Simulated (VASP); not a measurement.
# TiO2 (I4_1/amd) in VASP: further runs

Runs on TiO2. Level: PBE. Tasks: single point.

Program: VASP 6.6.1. These are calculated values, not measurements. Logs are shortened: lines on timing, memory, paths and dates and some standing lists are left out, and cuts for length are marked.

## Step 1: The cell of the first run

Symmetry: I4_1/amd, No. 141, tetragonal system. The conventional cell has a = 3.784 Å, b = 3.784 Å, c = 9.372 Å, α = 90.00°, β = 90.00°, γ = 90.00°. Within 2.6 Å of Ti (site symmetry -4m2) lie 6 O at 1.93 to 1.97 Å. O (site symmetry 2mm) has 3 Ti at 1.93 to 1.97 Å and 2 O at 2.48 Å within 2.6 Å.

## Step 2: Single point, PBE (uniaxial z strain -1.5%)

Contents of INCAR:

```
SYSTEM = TiO2
PREC = Accurate
ENCUT = 520
EDIFF = 1E-6
ISMEAR = 0
SIGMA = 0.01
LREAL = .FALSE.
LASPH = .TRUE.
NELM = 100
ALGO = Normal
ISIF = 2
LWAVE = .FALSE.
LCHARG = .FALSE.
GGA = PE
NBANDS = 33
KPAR = 4
```

Contents of KPOINTS:

```
Automatic mesh
0
G
  6 6 6
  0 0 0
```

Contents of POSCAR:

```
TiO2
1.0
   -1.8921000000      1.8921000000      4.6859405000
    1.8921000000     -1.8921000000      4.6859405000
    1.8921000000      1.8921000000     -4.6859405000
Ti O
2 4
Direct
    0.0000000000      0.0000000000      0.0000000000
    0.7500000000      0.2500000000      0.5000000000
    0.2107238744      0.2107238744      0.0000000000
    0.9607238744      0.4607238744      0.5000000000
    0.5392761256      0.0392761256      0.5000000000
    0.7892761256      0.7892761256      0.0000000000
```

Potentials or basis: VASP PAW PBE potentials, release 64 (Ti_sv, O).

The run is started by

```console
> cat potpaw_PBE.64/Ti_sv/POTCAR potpaw_PBE.64/O/POTCAR > POTCAR
> mpirun -np 4 vasp_std > vasp.out
```

OUTCAR:

```text
SYSTEM = TiO2
   PREC = Accurate
   ENCUT = 520
   EDIFF = 1E-6
   ISMEAR = 0
   LREAL = .FALSE.
   LASPH = .TRUE.
   NELM = 100
   ISIF = 2
   GGA = PE

 ion  position               nearest neighbor table
   1  0.000  0.000  0.000-   5 1.93   4 1.93   5 1.93   4 1.93   3 1.97   6 1.97
   2  0.750  0.250  0.500-   6 1.93   3 1.93   6 1.93   3 1.93   4 1.97   5 1.97
   3  0.211  0.211  0.000-   2 1.93   2 1.93   1 1.97
   4  0.961  0.461  0.500-   1 1.93   1 1.93   2 1.97
   5  0.539  0.039  0.500-   1 1.93   1 1.93   2 1.97
   6  0.789  0.789  0.000-   2 1.93   2 1.93   1 1.97

  LATTYP: Found a body centered tetragonal cell.
 ALAT       =     3.7842000000
 C/A-ratio  =     2.4765818403

  Lattice vectors:

 A1 = (  -1.8921000000,   1.8921000000,   4.6859405000)
 A2 = (   1.8921000000,  -1.8921000000,   4.6859405000)
 A3 = (   1.8921000000,   1.8921000000,  -4.6859405000)

Analysis of symmetry for initial positions (statically):
=====================================================================
 Subroutine PRICEL returns:
 Original cell was already a primitive cell.

 Routine SETGRP: Setting up the symmetry group for a
 body centered tetragonal supercell.

 Subroutine GETGRP returns: Found 16 space group operations
 (whereof  8 operations were pure point group operations)
 out of a pool of 16 trial point group operations.

The static configuration has the point symmetry D_2d.
 The point group associated with its full space group is D_4h.

Analysis of symmetry for dynamics (positions and initial velocities):
=====================================================================
 Subroutine PRICEL returns:
 Original cell was already a primitive cell.

 Routine SETGRP: Setting up the symmetry group for a
 body centered tetragonal supercell.

 Subroutine GETGRP returns: Found 16 space group operations
 (whereof  8 operations were pure point group operations)
 out of a pool of 16 trial point group operations.

The dynamic configuration has the point symmetry D_2d.
 The point group associated with its full space group is D_4h.

 Subroutine INISYM returns: Found 16 space group operations
 (whereof  8 operations are pure point group operations),
 and found     1 'primitive' translations

----------------------------------------------------------------------------------------

                                     Primitive cell

  volume of cell :      67.1035

[... 98 lines left out ...]
   EDIFFG = 0.1E-04   stopping-criterion for IOM
   NSW    =      0    number of steps for IOM
   IBRION =     -1    ionic relax: 0-MD 1-quasi-New 2-CG
   NFREE  =      0    steps in history (QN), initial steepest desc. (CG)
   ISIF   =      2    stress and relaxation
   ISYM   =      2    0-nonsym 1-usesym 2-fastsym
   POTIM  = 0.5000    time-step for ionic-motion
   TEBEG  =    0.0;   TEEND  =   0.0 temperature during run
   PSTRESS=    0.0 pullay stress
   NELECT =      48.0000    total number of electrons
   NUPDOWN=      -1.0000    fix difference up-down
   EMIN   =  10.00;   EMAX   =-10.00  energy-range for DOS
   EFERMI =   0.00;   METHOD = LEGACY
   ISMEAR =     0;   SIGMA  =   0.01  broadening in eV -4-tet -1-fermi 0-gaus
   EFERMI_NEDOS =   21; number of points for ismear=-14 and -15
   IALGO  =     38    algorithm
   IMIX   =      4    mixing-type and parameters
     AMIX     =   0.40;   BMIX     =  1.00
     AMIX_MAG =   1.60;   BMIX_MAG =  1.00
  volume/ion in A,a.u.               =      11.18        75.47
  Fermi-wavevector in a.u.,A,eV,Ry     =   1.464110  2.766766 29.165680  2.143617
  Thomas-Fermi vector in A             =   2.580125
   LORBIT       =      0    0 simple, 1 ext, 2 COOP (PROOUT), +10 PAW based schemes
   GGA     = PE    functional components
   LHFCALC =     F    Hartree Fock is set to
   AEXX    =    0.0000 exact exchange contribution
   IVDW    =     0    specifies the selected vdW correction
   LEPSILON=     F    determine dielectric tensor
   LRPA    =     F    only Hartree local field effects (RPA)
 non-spin polarized calculation
 Gauss-broadening in eV      SIGMA  =   0.01
  energy-cutoff  :      520.00
  volume of cell :       67.10
 maximum number of plane-waves:      1818
   NGX = 19   NGY = 19   NGZ = 19

 number of electron      47.9999994 magnetization

 Free energy of the ion-electron system (eV)
  ---------------------------------------------------
  ext. energy  EPLUGINS =         0.00000000
  ---------------------------------------------------
  free energy    TOTEN  =       -53.78245194 eV

  energy without entropy =      -53.78245194  energy(sigma->0) =      -53.78245194

 E-fermi :   3.6733     XC(G=0): -10.8273

 val. band max:        3.5502266750   @ k =   0.5000   0.5000  -0.0000
 cond. band min:       5.6152685507   @ k =   0.0000   0.0000   0.0000
 fundamental gap:      2.0650418757
 Fermi energy:         3.6733076289

 k-point     1 :       0.0000    0.0000    0.0000
  band No.  band energies     occupation
      1     -52.8341      2.00000
      2     -52.7669      2.00000
      3     -29.3161      2.00000
      4     -29.0678      2.00000
      5     -29.0678      2.00000
      6     -28.9884      2.00000
[... 853 lines left out ...]
     32       9.2407      0.00000
     33       9.4314      0.00000

 [... further k-points ...]

------------------------ aborting loop because EDIFF is reached ----------------------------------------

  FORCE on cell =-STRESS in cart. coord.  units (eV):
  Direction    XX          YY          ZZ          XY          YZ          ZX
  --------------------------------------------------------------------------------------
  -------------------------------------------------------------------------------------
  Total        3.2810067      3.2810067      3.6501691      0.0000000      0.0000000      0.0000000
  in kB       78.3380526     78.3380526     87.1522569      0.0000000      0.0000000      0.0000000
  external PRESSURE =      81.2761207 kB  Pullay stress =       0.0000000 kB

 VOLUME and BASIS-vectors are now :
 -----------------------------------------------------------------------------
  energy-cutoff  :      520.00
  volume of cell :       67.10
      direct lattice vectors                 reciprocal lattice vectors
    -1.892100000  1.892100000  4.685940500     0.000000000  0.264256646  0.106702166
     1.892100000 -1.892100000  4.685940500     0.264256646  0.000000000  0.106702166
     1.892100000  1.892100000 -4.685940500     0.264256646  0.264256646  0.000000000

 POSITION                                       TOTAL-FORCE (eV/Angst)
 -----------------------------------------------------------------------------------
      0.00000      0.00000      0.00000        -0.000000     -0.000000      0.000000
      0.00000      1.89210      2.34297        -0.000000     -0.000000      0.000000
      0.00000      0.00000      1.97488        -0.000000      0.000000      0.029839
      0.00000      1.89210      4.31785         0.000000     -0.000000      0.029839
      0.00000      1.89210      0.36809         0.000000     -0.000000     -0.029839
      0.00000      0.00000      7.39700        -0.000000      0.000000     -0.029839
 -----------------------------------------------------------------------------------
    total drift:                                0.000000      0.000000     -0.000000

  FREE ENERGIE OF THE ION-ELECTRON SYSTEM (eV)
  ---------------------------------------------------
  free  energy   TOTEN  =       -53.7824519436 eV

  energy  without entropy=      -53.7824519436  energy(sigma->0) =      -53.78245194
```

stdout:

```text
POSCAR found type information on POSCAR TiO
 POSCAR found :  2 types and       6 ions
 scaLAPACK will be used
 LDA part: xc-table for (Slater+PW92), standard interpolation
 POSCAR, INCAR and KPOINTS ok, starting setup
 FFT: planning ... GRIDC
 FFT: planning ... GRID_SOFT
 FFT: planning ... GRID
 WAVECAR not read
 entering main loop
```

It took 34 s on 4 MPI ranks of AMD EPYC 7R13 (Zen 3), shared host; peak memory 0.23 GiB.

What came out:

```
Free energy            : -53.7825 eV
Pressure               : 8.1 GPa
Largest force          : 0.030 eV/Å
Band gap on the k mesh : 2.07 eV (least direct gap 2.46 eV)
```

Forces in eV/Å, atoms in the order of the input:
```
Ti   0.000  0.000  0.000
Ti   0.000  0.000  0.000
O    0.000  0.000  0.030
O    0.000  0.000  0.030
O    0.000  0.000 -0.030
O    0.000  0.000 -0.030
```

Stress tensor (GPa, compression positive):
```
7.83 0.00 0.00
0.00 7.83 0.00
0.00 0.00 8.72
```

Caveat: the cell differs from its parent crystal (uniaxial z strain -1.5%); the cell stands under pressure. A k mesh can miss the band edges.

## Step 3: Single point, PBE (biaxial xy strain +0.5%)

Contents of INCAR:

```
PREC = Accurate
ENCUT = 520
EDIFF = 1E-6
ISMEAR = 0
SIGMA = 0.01
LREAL = F
LASPH = T
NELM = 60
ALGO = Normal
ISIF = 2
LWAVE = F
LCHARG = T
GGA = PE
LVHAR = T
NBANDS = 33
KPAR = 4
```

Contents of KPOINTS:

```
regular mesh
0
Gamma
  6 6 6
```

Contents of POSCAR:

```
TiO2
1.0
   -1.9015605000      1.9015605000      4.7573000000
    1.9015605000     -1.9015605000      4.7573000000
    1.9015605000      1.9015605000     -4.7573000000
Ti O
2 4
Direct
    0.0000000000      0.0000000000      0.0000000000
    0.7500000000      0.2500000000      0.5000000000
    0.2087892117      0.2087892117      0.0000000000
    0.9587892117      0.4587892117      0.5000000000
    0.5412107883      0.0412107883      0.5000000000
    0.7912107883      0.7912107883      0.0000000000
```

Potentials or basis: VASP PAW PBE potentials, release 64 (Ti_sv, O).

The run is started by

```console
> cat potpaw_PBE.64/Ti_sv/POTCAR potpaw_PBE.64/O/POTCAR > POTCAR
> mpirun -np 4 vasp_std > vasp.out
```

OUTCAR:

```text
PREC = Accurate
   ENCUT = 520
   EDIFF = 1E-6
   ISMEAR = 0
   LREAL = F
   LASPH = T
   NELM = 60
   ISIF = 2
   GGA = PE

 ion  position               nearest neighbor table
   1  0.000  0.000  0.000-   5 1.94   4 1.94   5 1.94   4 1.94   3 1.99   6 1.99
   2  0.750  0.250  0.500-   6 1.94   3 1.94   6 1.94   3 1.94   4 1.99   5 1.99
   3  0.209  0.209  0.000-   2 1.94   2 1.94   1 1.99
   4  0.959  0.459  0.500-   1 1.94   1 1.94   2 1.99
   5  0.541  0.041  0.500-   1 1.94   1 1.94   2 1.99
   6  0.791  0.791  0.000-   2 1.94   2 1.94   1 1.99

  LATTYP: Found a body centered tetragonal cell.
 ALAT       =     3.8031210000
 C/A-ratio  =     2.5017873478

  Lattice vectors:

 A1 = (  -1.9015605000,   1.9015605000,   4.7573000000)
 A2 = (   1.9015605000,  -1.9015605000,   4.7573000000)
 A3 = (   1.9015605000,   1.9015605000,  -4.7573000000)

Analysis of symmetry for initial positions (statically):
=====================================================================
 Subroutine PRICEL returns:
 Original cell was already a primitive cell.

 Routine SETGRP: Setting up the symmetry group for a
 body centered tetragonal supercell.

 Subroutine GETGRP returns: Found 16 space group operations
 (whereof  8 operations were pure point group operations)
 out of a pool of 16 trial point group operations.

The static configuration has the point symmetry D_2d.
 The point group associated with its full space group is D_4h.

Analysis of symmetry for dynamics (positions and initial velocities):
=====================================================================
 Subroutine PRICEL returns:
 Original cell was already a primitive cell.

 Routine SETGRP: Setting up the symmetry group for a
 body centered tetragonal supercell.

 Subroutine GETGRP returns: Found 16 space group operations
 (whereof  8 operations were pure point group operations)
 out of a pool of 16 trial point group operations.

The dynamic configuration has the point symmetry D_2d.
 The point group associated with its full space group is D_4h.

 Subroutine INISYM returns: Found 16 space group operations
 (whereof  8 operations are pure point group operations),
 and found     1 'primitive' translations

----------------------------------------------------------------------------------------

                                     Primitive cell

  volume of cell :      68.8083

  direct lattice vectors                    reciprocal lattice vectors
    -1.901560500  1.901560500  4.757300000     0.000000000  0.262941936  0.105101633
     1.901560500 -1.901560500  4.757300000     0.262941936  0.000000000  0.105101633
     1.901560500  1.901560500 -4.757300000     0.262941936  0.262941936  0.000000000

  length of vectors
     5.464775198  5.464775198  5.464775198     0.283169234  0.283169234  0.371856053

  position of ions in fractional coordinates (direct lattice)
     0.000000000  0.000000000  0.000000000
     0.750000000  0.250000000  0.500000000
     0.208789212  0.208789212  0.000000000
     0.958789212  0.458789212  0.500000000
     0.541210788  0.041210788  0.500000000
     0.791210788  0.791210788  0.000000000

  ion indices of the primitive-cell ions
   primitive index   ion index
                 1           1
[... 34 lines left out ...]
  0.000000  0.000000  0.000000      1.000000
  0.166667 -0.000000  0.000000      8.000000
  0.333333  0.000000  0.000000      8.000000
  0.500000 -0.000000  0.000000      4.000000
  0.166667  0.166667  0.000000      8.000000
  0.333333  0.166667  0.000000     16.000000
[... 16 lines left out ...]
 -0.333333 -0.333333  0.166667      8.000000
 -0.166667 -0.333333  0.166667      8.000000
 [... further k-points ...]
   k-points           NKPTS =     30   k-points in BZ     NKDIM =     30   number of bands    NBANDS=     33
   number of dos      NEDOS =    301   number of ions     NIONS =      6
   total plane-waves  NPLWV =  74088
   dimension x,y,z NGX =    42 NGY =   42 NGZ =   42
   dimension x,y,z NGXF=    84 NGYF=   84 NGZF=   84
   ions per type =               2   4
   NGX,Y,Z   is equivalent  to a cutoff of  12.78, 12.78, 12.78 a.u.
   NGXF,Y,Z  is equivalent  to a cutoff of  25.55, 25.55, 25.55 a.u.
 SYSTEM =  unknown system
   PREC   = accura    normal or accurate (medium, high low for compatibility)
   ISTART =      0    job   : 0-new  1-cont  2-samecut
   ICHARG =      2    charge: 1-file 2-atom 10-const
   ISPIN  =      1    spin polarized calculation?
   LNONCOLLINEAR =      F non collinear calculations
   LSORBIT =      F    spin-orbit coupling
   LASPH  =      T    aspherical Exc in radial PAW
   ENCUT  =  520.0 eV  38.22 Ry    6.18 a.u.  10.16 10.16 10.16*2*pi/ulx,y,z
   NELM   =     60;   NELMIN=  2; NELMDL= -5     # of ELM steps
   EDIFF  = 0.1E-05   stopping-criterion for ELM
   LREAL  =      F    real-space projection
   EDIFFG = 0.1E-04   stopping-criterion for IOM
   NSW    =      0    number of steps for IOM
   IBRION =     -1    ionic relax: 0-MD 1-quasi-New 2-CG
   NFREE  =      0    steps in history (QN), initial steepest desc. (CG)
   ISIF   =      2    stress and relaxation
   ISYM   =      2    0-nonsym 1-usesym 2-fastsym
   POTIM  = 0.5000    time-step for ionic-motion
   TEBEG  =    0.0;   TEEND  =   0.0 temperature during run
   PSTRESS=    0.0 pullay stress
   NELECT =      48.0000    total number of electrons
   NUPDOWN=      -1.0000    fix difference up-down
   EMIN   =  10.00;   EMAX   =-10.00  energy-range for DOS
   EFERMI =   0.00;   METHOD = LEGACY
   ISMEAR =     0;   SIGMA  =   0.01  broadening in eV -4-tet -1-fermi 0-gaus
   EFERMI_NEDOS =   21; number of points for ismear=-14 and -15
   IALGO  =     38    algorithm
   IMIX   =      4    mixing-type and parameters
     AMIX     =   0.40;   BMIX     =  1.00
     AMIX_MAG =   1.60;   BMIX_MAG =  1.00
  volume/ion in A,a.u.               =      11.47        77.39
  Fermi-wavevector in a.u.,A,eV,Ry     =   1.451916  2.743724 28.681918  2.108061
  Thomas-Fermi vector in A             =   2.569359
   LORBIT       =      0    0 simple, 1 ext, 2 COOP (PROOUT), +10 PAW based schemes
   GGA     = PE    functional components
   LHFCALC =     F    Hartree Fock is set to
   AEXX    =    0.0000 exact exchange contribution
   IVDW    =     0    specifies the selected vdW correction
   LEPSILON=     F    determine dielectric tensor
   LRPA    =     F    only Hartree local field effects (RPA)
 non-spin polarized calculation
 Gauss-broadening in eV      SIGMA  =   0.01
  energy-cutoff  :      520.00
  volume of cell :       68.81
 maximum number of plane-waves:      1866
 NGX is ok and might be reduce to    42
   NGX = 21   NGY = 21   NGZ = 21

 number of electron      47.9999990 magnetization

 Free energy of the ion-electron system (eV)
  ---------------------------------------------------
  ext. energy  EPLUGINS =         0.00000000
  ---------------------------------------------------
  free energy    TOTEN  =       -53.84647873 eV

  energy without entropy =      -53.84647873  energy(sigma->0) =      -53.84647873

 E-fermi :   3.4138     XC(G=0): -10.6891

 val. band max:        3.2845271462   @ k =   0.5000   0.5000   0.0000
 cond. band min:       5.3748132872   @ k =   0.0000   0.0000   0.0000
 fundamental gap:      2.0902861410
 Fermi energy:         3.4137659211

 k-point     1 :       0.0000    0.0000    0.0000
  band No.  band energies     occupation
      1     -53.1345      2.00000
      2     -53.0760      2.00000
      3     -29.5851      2.00000
      4     -29.3538      2.00000
      5     -29.3538      2.00000
      6     -29.2836      2.00000
[... 853 lines left out ...]
     32       8.8950      0.00000
     33       9.0312      0.00000

 [... further k-points ...]

------------------------ aborting loop because EDIFF is reached ----------------------------------------

  FORCE on cell =-STRESS in cart. coord.  units (eV):
  Direction    XX          YY          ZZ          XY          YZ          ZX
  --------------------------------------------------------------------------------------
  -------------------------------------------------------------------------------------
  Total        1.2292890      1.2292890      1.7930548      0.0000000     -0.0000000      0.0000000
  in kB       28.6235675     28.6235675     41.7506581      0.0000000     -0.0000000      0.0000000
  external PRESSURE =      32.9992644 kB  Pullay stress =       0.0000000 kB

 VOLUME and BASIS-vectors are now :
 -----------------------------------------------------------------------------
  energy-cutoff  :      520.00
  volume of cell :       68.81
      direct lattice vectors                 reciprocal lattice vectors
    -1.901560500  1.901560500  4.757300000     0.000000000  0.262941936  0.105101633
     1.901560500 -1.901560500  4.757300000     0.262941936  0.000000000  0.105101633
     1.901560500  1.901560500 -4.757300000     0.262941936  0.262941936  0.000000000

 POSITION                                       TOTAL-FORCE (eV/Angst)
 -----------------------------------------------------------------------------------
      0.00000      0.00000      0.00000         0.000000      0.000000      0.000000
      0.00000      1.90156      2.37865         0.000000      0.000000     -0.000000
      0.00000      0.00000      1.98655        -0.000000      0.000000      0.026923
      0.00000      1.90156      4.36520         0.000000     -0.000000      0.026923
     -0.00000      1.90156      0.39210         0.000000     -0.000000     -0.026923
      0.00000      0.00000      7.52805        -0.000000      0.000000     -0.026923
 -----------------------------------------------------------------------------------
    total drift:                               -0.000000     -0.000000      0.000000

  FREE ENERGIE OF THE ION-ELECTRON SYSTEM (eV)
  ---------------------------------------------------
  free  energy   TOTEN  =       -53.8464787295 eV

  energy  without entropy=      -53.8464787295  energy(sigma->0) =      -53.84647873
```

Run time: 44 s. Hardware: 4 MPI ranks of AMD EPYC 7R13 (Zen 3), shared host; peak memory 0.25 GiB.

Results:

```yaml
Free_energy: -53.8465 eV
Pressure: 3.3 GPa
Largest_force: 0.027 eV/Å
Band_gap_on_the_k_mesh: 2.09 eV (least direct gap 2.42 eV)
```

Forces in eV/Å, atoms in the order of the input:
```
Ti   0.000  0.000  0.000
Ti   0.000  0.000  0.000
O    0.000  0.000  0.027
O    0.000  0.000  0.027
O    0.000  0.000 -0.027
O    0.000  0.000 -0.027
```

Stress tensor (GPa, compression positive):
```
2.86 0.00 0.00
0.00 2.86 0.00
0.00 0.00 4.18
```

Caveat: the cell differs from its parent crystal (biaxial xy strain +0.5%); the cell stands under pressure.
